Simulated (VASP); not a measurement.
# TiAs (P6_3/mmc) in VASP: further runs

Runs on TiAs. Level: PBEsol. Tasks: single point, relaxation of shape and atoms at fixed volume.

Everything below comes from runs of VASP 6.6.1. Logs are shortened: lines on timing, memory, paths and dates and some standing lists are left out, and cuts for length are marked.

### 1 The cell of the first run

It takes space group P6_3/mmc (No. 194, hexagonal). The conventional cell has a = 3.697 Å, b = 3.697 Å, c = 6.119 Å, α = 90.00°, β = 90.00°, γ = 120.00°. Ti (site symmetry -3m) has 6 As at 2.63 Å and 2 Ti at 3.06 Å within 3.5 Å. As (site symmetry -6m2) has 6 Ti at 2.63 Å within 3.5 Å.

### 2 Single point, PBEsol (18.11 Å³/atom)

Contents of INCAR:

```
PREC     = Accurate       # precision mode
ENCUT    = 520            # plane-wave cutoff, eV
EDIFF    = 1E-6           # SCF threshold, eV
ISMEAR   = 0              # smearing method
SIGMA    = 0.1            # smearing width, eV
LREAL    = False          # projectors in reciprocal space
LASPH    = True           # aspherical terms in the spheres
NELM     = 60             # most SCF steps
ALGO     = Normal         # electronic algorithm
ISIF     = 2              # what is computed and relaxed
LWAVE    = False          # write WAVECAR
LCHARG   = True           # write CHGCAR
GGA      = PS             # functional
LELF     = True           # ELF
LVHAR    = True         
NBANDS   = 25             # bands
```

Contents of KPOINTS:

```
regular mesh
0
Gamma
  12 12 8
```

Contents of POSCAR:

```
TiAs
1.0
    3.6974568791      0.0000000000      0.0000000000
   -1.8487284395      3.2020915867      0.0000000000
    0.0000000000      0.0000000000      6.1194821657
Ti As
2 2
Direct
    0.0000000000      0.0000000000      0.5000000000
    0.0000000000      0.0000000000      0.0000000000
    0.6666666667      0.3333333333      0.7500000000
    0.3333333333      0.6666666667      0.2500000000
```

Potentials or basis: VASP PAW PBE potentials, release 64 (Ti_sv, As).

Command:

```
$ cat potpaw_PBE.64/Ti_sv/POTCAR potpaw_PBE.64/As/POTCAR > POTCAR
$ mpirun -np 1 vasp_std > vasp.out
```

OUTCAR:

```text
PREC = Accurate
   ENCUT = 520
   EDIFF = 1E-6
   ISMEAR = 0
   LREAL = False
   LASPH = True
   NELM = 60
   ISIF = 2
   GGA = PS

 ion  position               nearest neighbor table
   1  0.000  0.000  0.500-   3 2.63   4 2.63   4 2.63   3 2.63   3 2.63   4 2.63
   2  0.000  0.000  0.000-   3 2.63   4 2.63   4 2.63   3 2.63   3 2.63   4 2.63
   3  0.667  0.333  0.750-   1 2.63   2 2.63   1 2.63   2 2.63   1 2.63   2 2.63
   4  0.333  0.667  0.250-   1 2.63   2 2.63   1 2.63   2 2.63   1 2.63   2 2.63

  LATTYP: Found a hexagonal cell.
 ALAT       =     3.6974568791
 C/A-ratio  =     1.6550516655

  Lattice vectors:

 A1 = (   3.6974568791,   0.0000000000,   0.0000000000)
 A2 = (  -1.8487284395,   3.2020915867,   0.0000000000)
 A3 = (   0.0000000000,   0.0000000000,   6.1194821657)

Analysis of symmetry for initial positions (statically):
=====================================================================
 Subroutine PRICEL returns:
 Original cell was already a primitive cell.

 Routine SETGRP: Setting up the symmetry group for a
 hexagonal supercell.

 Subroutine GETGRP returns: Found 24 space group operations
 (whereof 12 operations were pure point group operations)
 out of a pool of 24 trial point group operations.

The static configuration has the point symmetry D_3d.
 The point group associated with its full space group is D_6h.

Analysis of symmetry for dynamics (positions and initial velocities):
=====================================================================
 Subroutine PRICEL returns:
 Original cell was already a primitive cell.

 Routine SETGRP: Setting up the symmetry group for a
 hexagonal supercell.

 Subroutine GETGRP returns: Found 24 space group operations
 (whereof 12 operations were pure point group operations)
 out of a pool of 24 trial point group operations.

The dynamic configuration has the point symmetry D_3d.
 The point group associated with its full space group is D_6h.

 Subroutine INISYM returns: Found 24 space group operations
 (whereof 12 operations are pure point group operations),
 and found     1 'primitive' translations

----------------------------------------------------------------------------------------

                                     Primitive cell

  volume of cell :      72.4522

  direct lattice vectors                    reciprocal lattice vectors
     3.697456879  0.000000000  0.000000000     0.270456163  0.156147938  0.000000000
    -1.848728440  3.202091587  0.000000000     0.000000000  0.312295877  0.000000000
     0.000000000  0.000000000  6.119482166     0.000000000  0.000000000  0.163412520

  length of vectors
     3.697456879  3.697456879  6.119482166     0.312295877  0.312295877  0.163412520

  position of ions in fractional coordinates (direct lattice)
     0.000000000  0.000000000  0.500000000
     0.000000000  0.000000000  0.000000000
     0.666666667  0.333333333  0.750000000
     0.333333333  0.666666667  0.250000000

  ion indices of the primitive-cell ions
   primitive index   ion index
                 1           1
                 2           2
                 3           3
                 4           4

----------------------------------------------------------------------------------------

 KPOINTS: regular mesh

Automatic generation of k-mesh.
 Grid dimensions read from file:
 generate k-points for:   12   12    8

 Generating k-lattice:

  Cartesian coordinates                     Fractional coordinates (reciprocal lattice)
     0.022538014  0.013012328  0.000000000     0.083333333  0.000000000  0.000000000
     0.000000000  0.026024656  0.000000000     0.000000000  0.083333333  0.000000000
     0.000000000  0.000000000  0.020426565     0.000000000  0.000000000  0.125000000

  Length of vectors
     0.026024656  0.026024656  0.020426565

  Shift w.r.t. Gamma in fractional coordinates (k-lattice)
     0.000000000  0.000000000  0.000000000

 Subroutine IBZKPT returns following result:
 ===========================================

 Found     95 irreducible k-points:

 Following reciprocal coordinates:
            Coordinates               Weight
  0.000000  0.000000  0.000000      1.000000
  0.083333  0.000000  0.000000      6.000000
  0.166667  0.000000  0.000000      6.000000
  0.250000  0.000000  0.000000      6.000000
  0.333333  0.000000  0.000000      6.000000
  0.416667  0.000000  0.000000      6.000000
[... 16 lines left out ...]
  0.250000  0.000000  0.125000     12.000000
  0.333333  0.000000  0.125000     12.000000
 [... further k-points ...]
   k-points           NKPTS =     95   k-points in BZ     NKDIM =     95   number of bands    NBANDS=     25
   number of dos      NEDOS =    301   number of ions     NIONS =      4
   total plane-waves  NPLWV =  37632
   dimension x,y,z NGX =    28 NGY =   28 NGZ =   48
   dimension x,y,z NGXF=    56 NGYF=   56 NGZF=   96
   ions per type =               2   2
[... 35 lines left out ...]
  Thomas-Fermi vector in A             =   2.405078
   LORBIT       =      0    0 simple, 1 ext, 2 COOP (PROOUT), +10 PAW based schemes
   GGA     = PS    functional components
   LHFCALC =     F    Hartree Fock is set to
   AEXX    =    0.0000 exact exchange contribution
   IVDW    =     0    specifies the selected vdW correction
   LEPSILON=     F    determine dielectric tensor
   LRPA    =     F    only Hartree local field effects (RPA)
 non-spin polarized calculation
 Gauss-broadening in eV      SIGMA  =   0.10
  energy-cutoff  :      520.00
  volume of cell :       72.45
 maximum number of plane-waves:      1971
 NGX is ok and might be reduce to    28
   NGX = 13   NGY = 13   NGZ = 23

 number of electron      34.0000016 magnetization

 Free energy of the ion-electron system (eV)
  ---------------------------------------------------
  ext. energy  EPLUGINS =         0.00000000
  ---------------------------------------------------
  free energy    TOTEN  =       -30.66916098 eV

  energy without entropy =      -30.65166212  energy(sigma->0) =      -30.66041155

 E-fermi :   7.2509     XC(G=0): -11.1109

 val. band max:        7.2409606524   @ k =   0.1667   0.0833   0.5000
 cond. band min:       7.2561689115   @ k =   0.0833   0.0000   0.0000
 fundamental gap:      0.0152082591
 Fermi energy:         7.2509243124

 k-point     1 :       0.0000    0.0000    0.0000
  band No.  band energies     occupation
      1     -49.9165      2.00000
      2     -49.8931      2.00000
      3     -26.3258      2.00000
      4     -26.3258      2.00000
      5     -26.3000      2.00000
      6     -26.3000      2.00000
[... 17 lines left out ...]
     24      10.1575      0.00000
     25      11.4920      0.00000

 k-point     2 :       0.0833    0.0000    0.0000
  band No.  band energies     occupation
      1     -49.9162      2.00000
      2     -49.8928      2.00000
      3     -26.3299      2.00000
      4     -26.3267      2.00000
      5     -26.3034      2.00000
      6     -26.3008      2.00000
[... 17 lines left out ...]
     24      10.1427      0.00000
     25      11.2739      0.00000

 k-point     3 :       0.1667    0.0000    0.0000
  band No.  band energies     occupation
      1     -49.9154      2.00000
      2     -49.8921      2.00000
      3     -26.3412      2.00000
      4     -26.3294      2.00000
      5     -26.3128      2.00000
      6     -26.3029      2.00000
[... 17 lines left out ...]
     24      10.1023      0.00000
     25      10.7244      0.00000

 k-point     4 :       0.2500    0.0000    0.0000
  band No.  band energies     occupation
      1     -49.9143      2.00000
      2     -49.8910      2.00000
      3     -26.3565      2.00000
      4     -26.3331      2.00000
      5     -26.3256      2.00000
      6     -26.3058      2.00000
[... 17 lines left out ...]
     24      10.1574      0.00000
     25      10.6436      0.00000
[... 477 lines left out ...]
 k-point    22 :       0.1667    0.0000    0.1250
  band No.  band energies     occupation
      1     -49.9145      2.00000
      2     -49.8929      2.00000
      3     -26.3401      2.00000
      4     -26.3284      2.00000
      5     -26.3139      2.00000
      6     -26.3039      2.00000
[... 17 lines left out ...]
     24       9.9133      0.00000
     25      10.7754      0.00000

 k-point    23 :       0.2500    0.0000    0.1250
  band No.  band energies     occupation
      1     -49.9134      2.00000
      2     -49.8919      2.00000
      3     -26.3553      2.00000
      4     -26.3320      2.00000
      5     -26.3268      2.00000
      6     -26.3068      2.00000
[... 17 lines left out ...]
     24      10.0316      0.00000
     25      10.6493      0.00000

 k-point    24 :       0.3333    0.0000    0.1250
  band No.  band energies     occupation
      1     -49.9123      2.00000
      2     -49.8909      2.00000
      3     -26.3705      2.00000
      4     -26.3397      2.00000
      5     -26.3356      2.00000
      6     -26.3097      2.00000
[... 17 lines left out ...]
     24       9.9380      0.00000
     25      11.1508      0.00000

 [... further k-points ...]
[... 5 lines left out ...]
  --------------------------------------------------------------------------------------
  -------------------------------------------------------------------------------------
  Total       -2.7980277     -2.7980277     -2.7461884     -0.0000000     -0.0000000      0.0000000
  in kB      -61.8744080    -61.8744080    -60.7280544     -0.0000000     -0.0000000      0.0000000
  external PRESSURE =     -61.4922901 kB  Pullay stress =       0.0000000 kB

 VOLUME and BASIS-vectors are now :
 -----------------------------------------------------------------------------
  energy-cutoff  :      520.00
  volume of cell :       72.45
      direct lattice vectors                 reciprocal lattice vectors
     3.697456879  0.000000000  0.000000000     0.270456163  0.156147938  0.000000000
    -1.848728440  3.202091587  0.000000000     0.000000000  0.312295877  0.000000000
     0.000000000  0.000000000  6.119482166     0.000000000  0.000000000  0.163412520

 POSITION                                       TOTAL-FORCE (eV/Angst)
 -----------------------------------------------------------------------------------
      0.00000      0.00000      3.05974         0.000000      0.000000      0.000000
      0.00000      0.00000      0.00000         0.000000      0.000000      0.000000
      1.84873      1.06736      4.58961         0.000000     -0.000000      0.000000
     -0.00000      2.13473      1.52987        -0.000000      0.000000     -0.000000
 -----------------------------------------------------------------------------------
    total drift:                               -0.000000      0.000000      0.000000

  FREE ENERGIE OF THE ION-ELECTRON SYSTEM (eV)
  ---------------------------------------------------
  free  energy   TOTEN  =       -30.6691609804 eV

  energy  without entropy=      -30.6516621240  energy(sigma->0) =      -30.66041155
```

Wall time 4.8 min (1 thread of AMD EPYC 7R43 (Zen 3), shared host); peak memory 0.25 GiB.

What came out:

| Property | Result |
| --- | --- |
| Free energy | -30.6692 eV |
| Pressure | -6.1 GPa |
| Band gap on the k mesh | zero (bands 17 and 18 overlap by 0.79 eV) |

Stress tensor (GPa, compression positive):
```
-6.19  0.00  0.00
 0.00 -6.19  0.00
 0.00  0.00 -6.07
```

Levels at points of the mesh, in eV from the Fermi level:
```csv
k point,band 14,band 15,band 16,band 17,band 18,band 19,band 20,band 21
"(0.00, 0.00, 0.00)",-1.30,-0.17,-0.17,-0.06,-0.06,0.68,0.84,0.84
"(0.50, 0.00, 0.00)",-2.99,-2.81,-1.46,-1.36,0.49,0.99,1.06,1.30
"(0.00, 0.00, 0.50)",-1.90,-1.90,-1.90,0.39,0.39,0.39,0.39,0.97
"(0.50, 0.00, 0.50)",-2.55,-2.23,-2.23,-0.33,-0.33,1.19,1.19,1.53
```

Caveat: the PAW data sets were made with another functional, which shifts forces and pressure a little.

### 3 Relaxation of shape and atoms at fixed volume, PBEsol (16.06 Å³/atom)

This run uses another cell than the first one, of 16.06 Å³/atom.

Contents of INCAR:

```
ALGO     = Normal         # electronic algorithm
EDIFF    = 1E-6           # SCF threshold, eV
EDIFFG   = -0.01          # ionic threshold
ENCUT    = 600            # plane-wave cutoff, eV
GGA      = PS             # functional
IBRION   = 2              # ionic algorithm
ISIF     = 4              # what is computed and relaxed
ISMEAR   = 0              # smearing method
LASPH    = T              # aspherical terms in the spheres
LCHARG   = F              # write CHGCAR
LREAL    = F              # projectors in reciprocal space
LWAVE    = F              # write WAVECAR
NELM     = 80             # most SCF steps
NSW      = 50             # ionic steps
PREC     = Accurate       # precision mode
SIGMA    = 0.1            # smearing width, eV
```

Contents of KPOINTS:

```
k-points
0
Gamma
  12 12 8
```

Contents of POSCAR:

```
TiAs
1.0
    3.5179932734      0.0000000000      0.0000000000
   -1.7589966367      3.0466715451      0.0000000000
    0.0000000000      0.0000000000      5.9944989430
Ti As
2 2
Direct
    0.0000000000      0.0000000000      0.5000000000
    0.0000000000      0.0000000000      0.0000000000
    0.6666666667      0.3333333333      0.7500000000
    0.3333333333      0.6666666667      0.2500000000
```

Potentials or basis: VASP PAW PBE potentials, release 64 (Ti_sv, As).

Command:

```
$ cat potpaw_PBE.64/Ti_sv/POTCAR potpaw_PBE.64/As/POTCAR > POTCAR
$ mpirun -np 1 vasp_std > vasp.out
```

Run time: 2.5 min. Hardware: 1 thread of Intel Xeon Platinum 8488C (Sapphire Rapids), shared host; peak memory 0.29 GiB.

It converged, with:

```yaml
Free_energy: -30.6326 eV
Energy_gained_by_relaxing: 0.6 meV/atom
Ionic_steps: 3
Pressure_after_relaxing: 9.1 GPa
Band_gap_on_the_k_mesh: zero (bands 17 and 18 overlap by 1.22 eV)
```

Stress tensor (GPa, compression positive):
```
9.04 0.00 0.00
0.00 9.04 0.00
0.00 0.00 9.15
```

The path:
| step | energy change (eV) | largest force (eV/Å) | pressure (GPa) | volume (Å³) |
| --- | --- | --- | --- | --- |
| 1 | 0.0000 | 0.0000 | 9.37 | 64.25 |
| 2 | -0.0012 | 0.0000 | 9.27 | 64.25 |
| 3 | -0.0022 | 0.0000 | 9.08 | 64.25 |

Final structure:
```
CELL_PARAMETERS angstrom
3.50141 0.00000 0.00000
-1.75071 3.03231 0.00000
0.00000 0.00000 6.05141
ATOMIC_POSITIONS crystal
Ti 0.00000 0.00000 0.50000
Ti 0.00000 0.00000 0.00000
As 0.66667 0.33333 0.75000
As 0.33333 0.66667 0.25000
```

Levels at points of the mesh, in eV from the Fermi level:
| k point | band 14 | band 15 | band 16 | band 17 | band 18 | band 19 | band 20 | band 21 |
| --- | --- | --- | --- | --- | --- | --- | --- | --- |
| (0.00, 0.00, 0.00) | -1.50 | -0.04 | -0.04 | 0.00 | 0.00 | 0.69 | 1.43 | 1.43 |
| (0.50, 0.00, 0.00) | -3.09 | -2.93 | -1.63 | -1.02 | 0.34 | 1.21 | 1.47 | 1.84 |
| (0.00, 0.00, 0.50) | -1.83 | -1.83 | -1.83 | 0.56 | 0.56 | 0.56 | 0.56 | 1.26 |
| (0.50, 0.00, 0.50) | -2.84 | -2.22 | -2.22 | -0.47 | -0.47 | 1.61 | 1.61 | 2.03 |

Caveat: the PAW data sets were made with another functional, which shifts forces and pressure a little.

### 4 Relaxation of shape and atoms at fixed volume, PBEsol (16.58 Å³/atom)

This run uses another cell than the first one, of 16.58 Å³/atom.

Contents of INCAR:

```
PREC = Accurate ; ENCUT = 600
EDIFF = 1E-6 ; ISMEAR = 0
SIGMA = 0.1 ; LREAL = False
LASPH = True ; NELM = 60
ALGO = Normal ; ISIF = 4
LWAVE = False ; LCHARG = False
GGA = PS ; IBRION = 2
NSW = 50 ; EDIFFG = -0.01
```

Contents of KPOINTS:

```
Automatic mesh
0
Gamma
  12 12 8
```

Contents of POSCAR:

```
TiAs
1.0
    3.5672044274      0.0000000000      0.0000000000
   -1.7836022137      3.0892896546      0.0000000000
    0.0000000000      0.0000000000      6.0163179722
Ti As
2 2
Direct
    0.0000000000      0.0000000000      0.5000000000
    0.0000000000      0.0000000000      0.0000000000
    0.6666666667      0.3333333333      0.7500000000
    0.3333333333      0.6666666667      0.2500000000
```

Command:

```
$ cat potpaw_PBE.64/Ti_sv/POTCAR potpaw_PBE.64/As/POTCAR > POTCAR
$ mpirun -np 1 vasp_std > vasp.out
```

It took 2.5 min on 1 thread of Intel Xeon Platinum 8488C (Sapphire Rapids), shared host; peak memory 0.29 GiB.

It converged, with:

| Item | Value |
| --- | --- |
| Free energy | -30.7182 eV |
| Energy gained by relaxing | 0.3 meV/atom |
| Ionic steps | 3 |
| Pressure after relaxing | 4.4 GPa |
| Band gap on the k mesh | zero (bands 17 and 18 overlap by 1.10 eV) |

The path:
| step | energy change (eV) | largest force (eV/Å) | pressure (GPa) | volume (Å³) |
| --- | --- | --- | --- | --- |
| 1 | 0.0000 | 0.0000 | 4.58 | 66.30 |
| 2 | -0.0008 | 0.0000 | 4.51 | 66.30 |
| 3 | -0.0014 | 0.0000 | 4.38 | 66.30 |

Final structure:
```xyz
4
Lattice="3.5535 0.0000 0.0000 -1.7768 3.0775 0.0000 0.0000 0.0000 6.0627" Properties=species:S:1:pos:R:3 pbc="T T T"
Ti   -1.7768    3.0775    3.0313
Ti   -1.7768    3.0775    0.0000
As    1.7768    1.0258    4.5470
As    0.0000    2.0516    1.5157
```

Levels at points of the mesh, in eV from the Fermi level:
```tsv
k point	band 15	band 16	band 17	band 18	band 19	band 20
(0.00, 0.00, 0.00)	-0.09	-0.09	-0.02	-0.02	0.70	1.25
(0.50, 0.00, 0.00)	-2.90	-1.59	-1.13	0.39	1.15	1.35
(0.00, 0.00, 0.50)	-1.86	-1.86	0.51	0.51	0.51	0.51
(0.50, 0.00, 0.50)	-2.23	-2.23	-0.43	-0.43	1.49	1.49
```

Caveat: the PAW data sets were made with another functional, which shifts forces and pressure a little.

### 5 The runs side by side

| task | cell | cutoff (eV) | gap on the mesh (eV) | pressure (GPa) |
| --- | --- | --- | --- | --- |
| single point | a = 3.697, b = 3.697, c = 6.119 Å, angles 90.0, 90.0, 120.0°, 4 atoms | 520 | none | -6.1 |
| relaxation of shape and atoms at fixed volume | relaxed from a = 3.518, b = 3.518, c = 5.994 Å, angles 90.0, 90.0, 120.0°, 4 atoms | 600 | none | 9.1 |
| relaxation of shape and atoms at fixed volume | relaxed from a = 3.567, b = 3.567, c = 6.016 Å, angles 90.0, 90.0, 120.0°, 4 atoms | 600 | none | 4.4 |

Alike in all rows: level PBEsol; potentials or basis VASP PAW PBE potentials, release 64 (Ti_sv, As); no spin polarisation; k mesh 12 × 12 × 8; smearing gaussian 0.1 eV.

Caveats: the PAW data sets were made with another functional, which shifts forces and pressure a little.

Total energies depend on the potentials used, so only differences within one code and one set of settings carry meaning.
